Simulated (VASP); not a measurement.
# YMg3 (P-6m2) in VASP: single point with PBEsol+D3(BJ)

Aim: the single point of YMg3 with PBEsol+D3(BJ).

Program: VASP 6.6.1. These are calculated values, not measurements. Logs are shortened: lines on timing, memory, paths and dates and some standing lists are left out, and cuts for length are marked.

## (1) The structure

It takes space group P-6m2 (No. 187, hexagonal). Conventional cell: a = 3.308 Å, b = 3.308 Å, c = 10.932 Å, α = 90.00°, β = 90.00°, γ = 120.00°. Around Y (site symmetry -6m2) lie 6 Y at 3.31 Å and 6 Mg at 3.41 Å. Mg (site symmetry -6m2) has 12 Mg at 3.26 to 3.31 Å as nearest neighbours. Mg (site symmetry 3m) has 9 Mg at 3.26 to 3.31 Å and 3 Y at 3.41 Å as nearest neighbours.

The cell comes from a database or a generator and needn't be the stable form of this composition.

## (2) Single point, PBEsol+D3(BJ)

Input file INCAR:

```
SYSTEM = YMg3
PREC     = Accurate       ! precision mode
ENCUT    = 520            ! plane-wave cutoff, eV
EDIFF    = 1E-6           ! SCF threshold, eV
ISMEAR   = 1              ! smearing method
SIGMA    = 0.01           ! smearing width, eV
LREAL    = .FALSE.        ! projectors in reciprocal space
LASPH    = .TRUE.         ! aspherical terms in the spheres
NELM     = 60             ! most SCF steps
ALGO     = Normal         ! electronic algorithm
ISIF     = 2              ! what is computed and relaxed
LWAVE    = .FALSE.        ! write WAVECAR
LCHARG   = .FALSE.        ! write CHGCAR
GGA      = PS             ! functional
IVDW     = 12             ! dispersion correction
NBANDS   = 16             ! bands
ISYM     = 0
```

Input file KPOINTS:

```
Automatic mesh
0
Gamma
  8 8 2
  0.5 0.5 0.5
```

Input file POSCAR:

```
YMg3
1.0
    3.3079852100      0.0000000000      0.0000000000
   -1.6539926100      2.8647992300      0.0000000000
    0.0000000000      0.0000000000     10.9322850000
Y Mg
1 3
Direct
    0.6666666705      0.3333333310      0.5000000000
    0.6666666705      0.3333333310      0.0000000000
    0.3333333295      0.6666666690      0.2421180000
    0.3333333295      0.6666666690      0.7578820000
```

Potentials or basis: VASP PAW PBE potentials, release 64 (Y_sv, Mg).

The run is started by

```console
$ cat potpaw_PBE.64/Y_sv/POTCAR potpaw_PBE.64/Mg/POTCAR > POTCAR
$ mpirun -np 1 vasp_std > vasp.out
```

OUTCAR:

```text
SYSTEM = YMg3
   PREC = Accurate
   ENCUT = 520
   EDIFF = 1E-6
   ISMEAR = 1
   LREAL = .FALSE.
   LASPH = .TRUE.
   NELM = 60
   ISIF = 2
   GGA = PS
   IVDW = 12
   ISYM = 0
 IVDW          = 12

 ion  position               nearest neighbor table
   1  0.667  0.333  0.500-   3 3.41   4 3.41   3 3.41   4 3.41   3 3.41   4 3.41
   2  0.667  0.333  0.000-   3 3.26   4 3.26   3 3.26   4 3.26   3 3.26   4 3.26
   3  0.333  0.667  0.242-   2 3.26   2 3.26   2 3.26   1 3.41   1 3.41   1 3.41
   4  0.333  0.667  0.758-   2 3.26   2 3.26   2 3.26   1 3.41   1 3.41   1 3.41

IMPORTANT INFORMATION: All symmetrisations will be switched off!
NOSYMM: (Re-)initialisation of all symmetry stuff for point group C_1.

----------------------------------------------------------------------------------------

                                     Primitive cell

  volume of cell :     103.6021

  direct lattice vectors                    reciprocal lattice vectors
     3.307985210  0.000000000  0.000000000     0.302298812  0.174532301  0.000000000
    -1.653992610  2.864799230  0.000000000     0.000000000  0.349064601  0.000000000
     0.000000000  0.000000000 10.932285000     0.000000000  0.000000000  0.091472185

  length of vectors
     3.307985210  3.307985215 10.932285000     0.349064601  0.349064601  0.091472185

  position of ions in fractional coordinates (direct lattice)
     0.666666670  0.333333331  0.500000000
     0.666666670  0.333333331  0.000000000
     0.333333330  0.666666669  0.242118000
     0.333333330  0.666666669  0.757882000

  ion indices of the primitive-cell ions
   primitive index   ion index
                 1           1
                 2           2
                 3           3
                 4           4

----------------------------------------------------------------------------------------

 KPOINTS: Automatic mesh

Automatic generation of k-mesh.
 Grid dimensions read from file:
 generate k-points for:    8    8    2

 Generating k-lattice:

  Cartesian coordinates                     Fractional coordinates (reciprocal lattice)
     0.037787352  0.021816538  0.000000000     0.125000000  0.000000000  0.000000000
     0.000000000  0.043633075  0.000000000     0.000000000  0.125000000  0.000000000
     0.000000000  0.000000000  0.045736093     0.000000000  0.000000000  0.500000000

  Length of vectors
     0.043633075  0.043633075  0.045736093

  Shift w.r.t. Gamma in fractional coordinates (k-lattice)
     0.500000000  0.500000000  0.500000000

 Subroutine IBZKPT returns following result:
 ===========================================

 Found    192 irreducible k-points:

 Following reciprocal coordinates:
            Coordinates               Weight
  0.062500  0.062500  0.250000      2.000000
 -0.062500  0.125000  0.250000      2.000000
 -0.125000  0.062500  0.250000      2.000000
 -0.062500 -0.062500  0.250000      2.000000
  0.062500 -0.125000  0.250000      2.000000
  0.125000 -0.062500  0.250000      2.000000
[... 16 lines left out ...]
  0.062500 -0.375000  0.250000      2.000000
  0.375000 -0.312500  0.250000      2.000000
 [... further k-points ...]
   k-points           NKPTS =    192   k-points in BZ     NKDIM =    192   number of bands    NBANDS=     16
   number of dos      NEDOS =    301   number of ions     NIONS =      4
   total plane-waves  NPLWV =  65856
   dimension x,y,z NGX =    28 NGY =   28 NGZ =   84
   dimension x,y,z NGXF=    56 NGYF=   56 NGZF=  168
   ions per type =               1   3
   NGX,Y,Z   is equivalent  to a cutoff of  14.07, 14.07, 12.77 a.u.
   NGXF,Y,Z  is equivalent  to a cutoff of  28.14, 28.14, 25.55 a.u.
 SYSTEM =  YMg3
   PREC   = accura    normal or accurate (medium, high low for compatibility)
   ISTART =      0    job   : 0-new  1-cont  2-samecut
   ICHARG =      2    charge: 1-file 2-atom 10-const
   ISPIN  =      1    spin polarized calculation?
   LNONCOLLINEAR =      F non collinear calculations
   LSORBIT =      F    spin-orbit coupling
   LASPH  =      T    aspherical Exc in radial PAW
   ENCUT  =  520.0 eV  38.22 Ry    6.18 a.u.   6.15  6.15 20.33*2*pi/ulx,y,z
   NELM   =     60;   NELMIN=  2; NELMDL= -5     # of ELM steps
   EDIFF  = 0.1E-05   stopping-criterion for ELM
   LREAL  =      F    real-space projection
   EDIFFG = 0.1E-04   stopping-criterion for IOM
   NSW    =      0    number of steps for IOM
   IBRION =     -1    ionic relax: 0-MD 1-quasi-New 2-CG
   NFREE  =      0    steps in history (QN), initial steepest desc. (CG)
   ISIF   =      2    stress and relaxation
   ISYM   =      0    0-nonsym 1-usesym 2-fastsym
   POTIM  = 0.5000    time-step for ionic-motion
   TEBEG  =    0.0;   TEEND  =   0.0 temperature during run
   PSTRESS=    0.0 pullay stress
   NELECT =      17.0000    total number of electrons
   NUPDOWN=      -1.0000    fix difference up-down
   EMIN   =  10.00;   EMAX   =-10.00  energy-range for DOS
   EFERMI =   0.00;   METHOD = LEGACY
   ISMEAR =     1;   SIGMA  =   0.01  broadening in eV -4-tet -1-fermi 0-gaus
   EFERMI_NEDOS =   21; number of points for ismear=-14 and -15
   IALGO  =     38    algorithm
   IMIX   =      4    mixing-type and parameters
     AMIX     =   0.40;   BMIX     =  1.00
     AMIX_MAG =   1.60;   BMIX_MAG =  1.00
  volume/ion in A,a.u.               =      25.90       174.79
  Fermi-wavevector in a.u.,A,eV,Ry     =   0.896262  1.693689 10.929360  0.803285
  Thomas-Fermi vector in A             =   2.018698
   LORBIT       =      0    0 simple, 1 ext, 2 COOP (PROOUT), +10 PAW based schemes
   GGA     = PS    functional components
   LHFCALC =     F    Hartree Fock is set to
   AEXX    =    0.0000 exact exchange contribution
   IVDW    =    12    specifies the selected vdW correction
   LEPSILON=     F    determine dielectric tensor
   LRPA    =     F    only Hartree local field effects (RPA)
 non-spin polarized calculation
 Methfessel and Paxton  Order N= 1 SIGMA  =   0.01
  energy-cutoff  :      520.00
  volume of cell :      103.60
 maximum number of plane-waves:      2806
 NGX is ok and might be reduce to    28
   NGX = 13   NGY = 13   NGZ = 41

 number of electron      17.0000000 magnetization

 Free energy of the ion-electron system (eV)
  ---------------------------------------------------
  ext. energy  EPLUGINS =         0.00000000
  ---------------------------------------------------
  free energy    TOTEN  =       -11.84360212 eV

  energy without entropy =      -11.84342469  energy(sigma->0) =      -11.84354298

 E-fermi :   2.5535     XC(G=0):  -8.7703

 val. band max:        2.5498658679   @ k =   0.5000   0.0625  -0.2500
 cond. band min:       2.5576003967   @ k =   0.2500  -0.0625  -0.2500
 fundamental gap:      0.0077345288
 Fermi energy:         2.5535038728

 k-point     1 :       0.0625    0.0625    0.2500
  band No.  band energies     occupation
      1     -39.8844      2.00000
      2     -19.9623      2.00000
      3     -19.5692      2.00000
      4     -19.4873      2.00000
      5      -3.4669      2.00000
      6      -2.5736      2.00000
[... 8 lines left out ...]
     15       8.0507      0.00000
     16      10.4608      0.00000

 k-point     2 :      -0.0625    0.1250    0.2500
  band No.  band energies     occupation
      1     -39.8844      2.00000
      2     -19.9623      2.00000
      3     -19.5692      2.00000
      4     -19.4873      2.00000
      5      -3.4669      2.00000
      6      -2.5736      2.00000
[... 8 lines left out ...]
     15       8.0507      0.00000
     16      10.4608      0.00000

 k-point     3 :      -0.1250    0.0625    0.2500
  band No.  band energies     occupation
      1     -39.8844      2.00000
      2     -19.9623      2.00000
      3     -19.5692      2.00000
      4     -19.4873      2.00000
      5      -3.4669      2.00000
      6      -2.5736      2.00000
[... 8 lines left out ...]
     15       8.0507      0.00000
     16      10.4608      0.00000

 k-point     4 :      -0.0625   -0.0625    0.2500
  band No.  band energies     occupation
      1     -39.8844      2.00000
      2     -19.9623      2.00000
      3     -19.5692      2.00000
      4     -19.4873      2.00000
      5      -3.4669      2.00000
      6      -2.5736      2.00000
[... 8 lines left out ...]
     15       8.0507      0.00000
     16      10.4608      0.00000

 k-point     5 :       0.0625   -0.1250    0.2500
  band No.  band energies     occupation
      1     -39.8844      2.00000
      2     -19.9623      2.00000
      3     -19.5692      2.00000
      4     -19.4873      2.00000
      5      -3.4669      2.00000
      6      -2.5736      2.00000
[... 8 lines left out ...]
     15       8.0507      0.00000
     16      10.4608      0.00000

 k-point     6 :       0.1250   -0.0625    0.2500
  band No.  band energies     occupation
      1     -39.8844      2.00000
      2     -19.9623      2.00000
      3     -19.5692      2.00000
      4     -19.4873      2.00000
      5      -3.4669      2.00000
      6      -2.5736      2.00000
[... 8 lines left out ...]
     15       8.0507      0.00000
     16      10.4608      0.00000
[... 267 lines left out ...]
 k-point    21 :      -0.3750    0.3125    0.2500
  band No.  band energies     occupation
      1     -39.8052      2.00000
      2     -20.1750      2.00000
      3     -19.8583      2.00000
      4     -19.6446      2.00000
      5      -1.4921      2.00000
      6      -0.6486      2.00000
[... 8 lines left out ...]
     15       6.4864      0.00000
     16       7.5809      0.00000

 k-point    22 :      -0.3125   -0.0625    0.2500
  band No.  band energies     occupation
      1     -39.8052      2.00000
      2     -20.1750      2.00000
      3     -19.8583      2.00000
      4     -19.6446      2.00000
      5      -1.4921      2.00000
      6      -0.6486      2.00000
[... 8 lines left out ...]
     15       6.4864      0.00000
     16       7.5809      0.00000

 k-point    23 :       0.0625   -0.3750    0.2500
  band No.  band energies     occupation
      1     -39.8052      2.00000
      2     -20.1750      2.00000
      3     -19.8583      2.00000
      4     -19.6446      2.00000
      5      -1.4921      2.00000
      6      -0.6486      2.00000
[... 8 lines left out ...]
     15       6.4864      0.00000
     16       7.5809      0.00000

 k-point    24 :       0.3750   -0.3125    0.2500
  band No.  band energies     occupation
      1     -39.8052      2.00000
      2     -20.1750      2.00000
      3     -19.8583      2.00000
      4     -19.6446      2.00000
      5      -1.4921      2.00000
      6      -0.6486      2.00000
[... 8 lines left out ...]
     15       6.4864      0.00000
     16       7.5809      0.00000

 [... further k-points ...]

------------------------ aborting loop because EDIFF is reached ----------------------------------------

 Edisp (eV)   -1.14279

 E8    (eV) :    -0.7909

  FORCE on cell =-STRESS in cart. coord.  units (eV):
  Direction    XX          YY          ZZ          XY          YZ          ZX
  --------------------------------------------------------------------------------------
  -------------------------------------------------------------------------------------
  Total      -1.58336    -1.58336    -2.58803     0.00000    -0.00000     0.00000
  in kB     -24.48622   -24.48622   -40.02320     0.00001    -0.00000     0.00001
  external pressure =      -29.67 kB  Pullay stress =        0.00 kB

 VOLUME and BASIS-vectors are now :
 -----------------------------------------------------------------------------
  energy-cutoff  :      520.00
  volume of cell :      103.60
      direct lattice vectors                 reciprocal lattice vectors
     3.307985210  0.000000000  0.000000000     0.302298812  0.174532301  0.000000000
    -1.653992610  2.864799230  0.000000000     0.000000000  0.349064601  0.000000000
     0.000000000  0.000000000 10.932285000     0.000000000  0.000000000  0.091472185

 POSITION                                       TOTAL-FORCE (eV/Angst)
 -----------------------------------------------------------------------------------
      1.65399      0.95493      5.46614         0.000000      0.000000      0.000001
      1.65399      0.95493      0.00000        -0.000000      0.000000     -0.000000
     -0.00000      1.90987      2.64690         0.000000     -0.000000     -0.069041
     -0.00000      1.90987      8.28538         0.000000     -0.000000      0.069040
 -----------------------------------------------------------------------------------
    total drift:                                0.000000     -0.000000      0.000000

  FREE ENERGIE OF THE ION-ELECTRON SYSTEM (eV)
  ---------------------------------------------------
  free  energy   TOTEN  =       -12.9863891848 eV

  energy  without entropy=      -12.9862117521  energy(sigma->0) =      -12.98633004
```

Run time: 2.5 min. Hardware: 1 thread of Intel Xeon 6975P-C (Granite Rapids), shared host; peak memory 0.53 GiB.

What came out:

| Property | Result |
| --- | --- |
| Free energy | -12.9864 eV |
| Pressure | -3.0 GPa |
| Largest force | 0.069 eV/Å |
| Band gap on the k mesh | none (metal or under the smearing width) |
| Dispersion energy per atom | -0.286 eV |

Forces in eV/Å, atoms in the order of the input:
```
Y    0.000  0.000  0.000
Mg   0.000  0.000  0.000
Mg   0.000  0.000 -0.069
Mg   0.000  0.000  0.069
```

Caveat: the PAW data sets were made with another functional, which shifts forces and pressure a little; pairwise dispersion overbinds metals, which lowers pressure and volume.
